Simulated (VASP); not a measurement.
# AgAu (R-3m) in VASP: single point with PBEsol

Aim: the single point of AgAu with PBEsol.

Program: VASP 6.6.1. These are calculated values, not measurements. Logs are shortened: lines on timing, memory, paths and dates and some standing lists are left out, and cuts for length are marked.

### Step 1. The cell of the first run

It takes space group R-3m (No. 166, trigonal). The conventional cell has a = 2.915 Å, b = 2.915 Å, c = 14.192 Å, α = 90.00°, β = 90.00°, γ = 120.00°. Ag (site symmetry -3m) has 6 Au at 2.90 Å and 6 Ag at 2.92 Å within 3.8 Å. Au (site symmetry -3m) has 6 Ag at 2.90 Å and 6 Au at 2.92 Å within 3.8 Å.

### Step 2. Single point, PBEsol

File INCAR:

```
SYSTEM = AgAu
ALGO = Normal ; EDIFF = 1E-7
ENCUT = 520 ; GGA = PS
ISIF = 2 ; ISMEAR = -1
LASPH = .TRUE. ; LCHARG = .FALSE.
LREAL = .FALSE. ; LWAVE = .FALSE.
NBANDS = 18 ; NELM = 100
PREC = Accurate ; SIGMA = 0.05
```

File KPOINTS:

```
k-points
0
G
  12 12 12
  0 0 0
```

File POSCAR:

```
AgAu
1.0
    1.4575880000      0.8415390000      4.7306410000
   -1.4575880000      0.8415390000      4.7306410000
    0.0000000000     -1.6830770000      4.7306410000
Ag Au
1 1
Direct
    0.0000000000      0.0000000000      0.0000000000
    0.5000000000      0.5000000000      0.5000000000
```

Potentials or basis: VASP PAW PBE potentials, release 64 (Ag, Au).

Launch:

```bash
$ cat potpaw_PBE.64/Ag/POTCAR potpaw_PBE.64/Au/POTCAR > POTCAR
$ mpirun -np 1 vasp_std > vasp.out
```

OUTCAR:

```text
SYSTEM = AgAu
   EDIFF = 1E-7
   ENCUT = 520
   GGA = PS
   ISIF = 2
   ISMEAR = -1
   LASPH = .TRUE.
   LREAL = .FALSE.
   NELM = 100
   PREC = Accurate

 ion  position               nearest neighbor table
   1  0.000  0.000  0.000-   2 2.90   2 2.90   2 2.90   2 2.90   2 2.90   2 2.90
   2  0.500  0.500  0.500-   1 2.90   1 2.90   1 2.90   1 2.90   1 2.90   1 2.90

  LATTYP: Found a trigonal (rhomboedric) cell.
 ALAT       =     5.0211268593
 COS(alpha) =     0.8314622561

  Lattice vectors:

 A1 = (   1.4575880000,   0.8415390000,   4.7306410000)
 A2 = (  -1.4575880000,   0.8415390000,   4.7306410000)
 A3 = (   0.0000000000,  -1.6830770000,   4.7306410000)

Analysis of symmetry for initial positions (statically):
=====================================================================
 Subroutine PRICEL returns:
 Original cell was already a primitive cell.

 Routine SETGRP: Setting up the symmetry group for a
 trigonal (rhombohedral) supercell.

 Subroutine GETGRP returns: Found 12 space group operations
 (whereof 12 operations were pure point group operations)
 out of a pool of 12 trial point group operations.

The static configuration has the point symmetry D_3d.

Analysis of symmetry for dynamics (positions and initial velocities):
=====================================================================
 Subroutine PRICEL returns:
 Original cell was already a primitive cell.

 Routine SETGRP: Setting up the symmetry group for a
 trigonal (rhombohedral) supercell.

 Subroutine GETGRP returns: Found 12 space group operations
 (whereof 12 operations were pure point group operations)
 out of a pool of 12 trial point group operations.

The dynamic configuration has the point symmetry D_3d.

 Subroutine INISYM returns: Found 12 space group operations
 (whereof 12 operations are pure point group operations),
 and found     1 'primitive' translations

----------------------------------------------------------------------------------------

                                     Primitive cell

  volume of cell :      34.8161

  direct lattice vectors                    reciprocal lattice vectors
     1.457588000  0.841539000  4.730641000     0.343032462  0.198049921  0.070462601
    -1.457588000  0.841539000  4.730641000    -0.343032462  0.198049921  0.070462601
     0.000000000 -1.683077000  4.730641000     0.000000000 -0.396099843  0.070462642

  length of vectors
     5.021126859  5.021126859  5.021126613     0.402318306  0.402318306  0.402318368

[... 73 lines left out ...]
   ICHARG =      2    charge: 1-file 2-atom 10-const
   ISPIN  =      1    spin polarized calculation?
   LNONCOLLINEAR =      F non collinear calculations
   LSORBIT =      F    spin-orbit coupling
   LASPH  =      T    aspherical Exc in radial PAW
   ENCUT  =  520.0 eV  38.22 Ry    6.18 a.u.   9.34  9.34  9.34*2*pi/ulx,y,z
   NELM   =    100;   NELMIN=  2; NELMDL= -5     # of ELM steps
   EDIFF  = 0.1E-06   stopping-criterion for ELM
   LREAL  =      F    real-space projection
   EDIFFG = 0.1E-05   stopping-criterion for IOM
   NSW    =      0    number of steps for IOM
   IBRION =     -1    ionic relax: 0-MD 1-quasi-New 2-CG
   NFREE  =      0    steps in history (QN), initial steepest desc. (CG)
   ISIF   =      2    stress and relaxation
   ISYM   =      2    0-nonsym 1-usesym 2-fastsym
   POTIM  = 0.5000    time-step for ionic-motion
   TEBEG  =    0.0;   TEEND  =   0.0 temperature during run
   PSTRESS=    0.0 pullay stress
   NELECT =      22.0000    total number of electrons
   NUPDOWN=      -1.0000    fix difference up-down
   EMIN   =  10.00;   EMAX   =-10.00  energy-range for DOS
   EFERMI =   0.00;   METHOD = LEGACY
   ISMEAR =    -1;   SIGMA  =   0.05  broadening in eV -4-tet -1-fermi 0-gaus
   EFERMI_NEDOS =   21; number of points for ismear=-14 and -15
   IALGO  =     38    algorithm
   IMIX   =      4    mixing-type and parameters
     AMIX     =   0.40;   BMIX     =  1.00
     AMIX_MAG =   1.60;   BMIX_MAG =  1.00
  volume/ion in A,a.u.               =      17.41       117.48
  Fermi-wavevector in a.u.,A,eV,Ry     =   1.404825  2.654735 26.851567  1.973534
  Thomas-Fermi vector in A             =   2.527348
   LORBIT       =      0    0 simple, 1 ext, 2 COOP (PROOUT), +10 PAW based schemes
   GGA     = PS    functional components
   LHFCALC =     F    Hartree Fock is set to
   AEXX    =    0.0000 exact exchange contribution
   IVDW    =     0    specifies the selected vdW correction
   LEPSILON=     F    determine dielectric tensor
   LRPA    =     F    only Hartree local field effects (RPA)
 non-spin polarized calculation
  energy-cutoff  :      520.00
  volume of cell :       34.82
 maximum number of plane-waves:       966
 NGX is ok and might be reduce to    40
   NGX = 19   NGY = 19   NGZ = 19

 number of electron      22.0000001 magnetization

 Free energy of the ion-electron system (eV)
  ---------------------------------------------------
  ext. energy  EPLUGINS =         0.00000000
  ---------------------------------------------------
  free energy    TOTEN  =        -7.29636288 eV

  energy without entropy =       -7.29109518  energy(sigma->0) =       -7.29372903

 E-fermi :   8.3799     XC(G=0): -12.5253

 val. band max:        8.3710921687   @ k =   0.3333   0.3333   0.0833
 cond. band min:       8.4071809283   @ k =  -0.4167   0.2500   0.0833
 fundamental gap:      0.0360887596
 Fermi energy:         8.3799423306

 k-point     1 :       0.0000    0.0000    0.0000
  band No.  band energies     occupation
      1      -0.4113      2.00000
      2       1.8834      2.00000
      3       3.7180      2.00000
      4       3.7180      2.00000
      5       3.8277      2.00000
      6       3.8277      2.00000
[... 481 lines left out ...]
      5       3.7618      2.00000
      6       3.8257      2.00000
[... 10 lines left out ...]
     17      19.1582      0.00000
     18      21.3737      0.00000

 [... further k-points ...]
[... 5 lines left out ...]
  --------------------------------------------------------------------------------------
  -------------------------------------------------------------------------------------
  Total       -1.0381387     -1.0381383     -1.0995078     -0.0000000     -0.0000001      0.0000000
  in kB      -47.7733667    -47.7733488    -50.5974682     -0.0000000     -0.0000036      0.0000000
  external PRESSURE =     -48.7147279 kB  Pullay stress =       0.0000000 kB

 VOLUME and BASIS-vectors are now :
 -----------------------------------------------------------------------------
  energy-cutoff  :      520.00
  volume of cell :       34.82
      direct lattice vectors                 reciprocal lattice vectors
     1.457588000  0.841539000  4.730641000     0.343032462  0.198049921  0.070462601
    -1.457588000  0.841539000  4.730641000    -0.343032462  0.198049921  0.070462601
     0.000000000 -1.683077000  4.730641000     0.000000000 -0.396099843  0.070462642

 POSITION                                       TOTAL-FORCE (eV/Angst)
 -----------------------------------------------------------------------------------
      0.00000      0.00000      0.00000         0.000000      0.000000     -0.000000
      0.00000      0.00000      7.09596        -0.000000     -0.000000      0.000000
 -----------------------------------------------------------------------------------
    total drift:                               -0.000000     -0.000000     -0.000000

  FREE ENERGIE OF THE ION-ELECTRON SYSTEM (eV)
  ---------------------------------------------------
  free  energy   TOTEN  =        -7.2963628822 eV

  energy  without entropy=       -7.2910951814  energy(sigma->0) =       -7.29372903
```

Run time: 6.9 min. Hardware: 1 thread of Intel Xeon 8259CL, shared host; peak memory 0.34 GiB.

Results:

| Quantity | Value |
| --- | --- |
| Free energy | -7.2964 eV |
| Pressure | -4.9 GPa |
| Band gap on the k mesh | zero (bands 11 and 12 overlap by 5.41 eV) |

Stress tensor (GPa, compression positive):
```
-4.78  0.00  0.00
 0.00 -4.78  0.00
 0.00  0.00 -5.06
```

Levels at points of the mesh, in eV from the Fermi level:
```
           k point  band 8  band 9  band 10  band 11  band 12  band 13  band 14  band 15
(0.00, 0.00, 0.00)   -3.38   -3.38    -2.29    -2.29    -0.56     3.40    14.45    15.34
(0.50, 0.00, 0.00)   -3.33   -2.83    -1.79     0.77     1.17     5.67     5.78    10.85
(0.50, 0.50, 0.00)   -2.28   -2.03    -1.76    -0.63     1.35     3.02     6.47    10.17
(0.50, 0.50, 0.50)   -4.20   -3.54    -3.54    -2.86    -2.86    10.85    11.47    15.43
```

Caveat: the cell stands under tension; the PAW data sets were made with another functional, which shifts forces and pressure a little; spin-orbit coupling is left out, which moves the levels of the heavy elements.
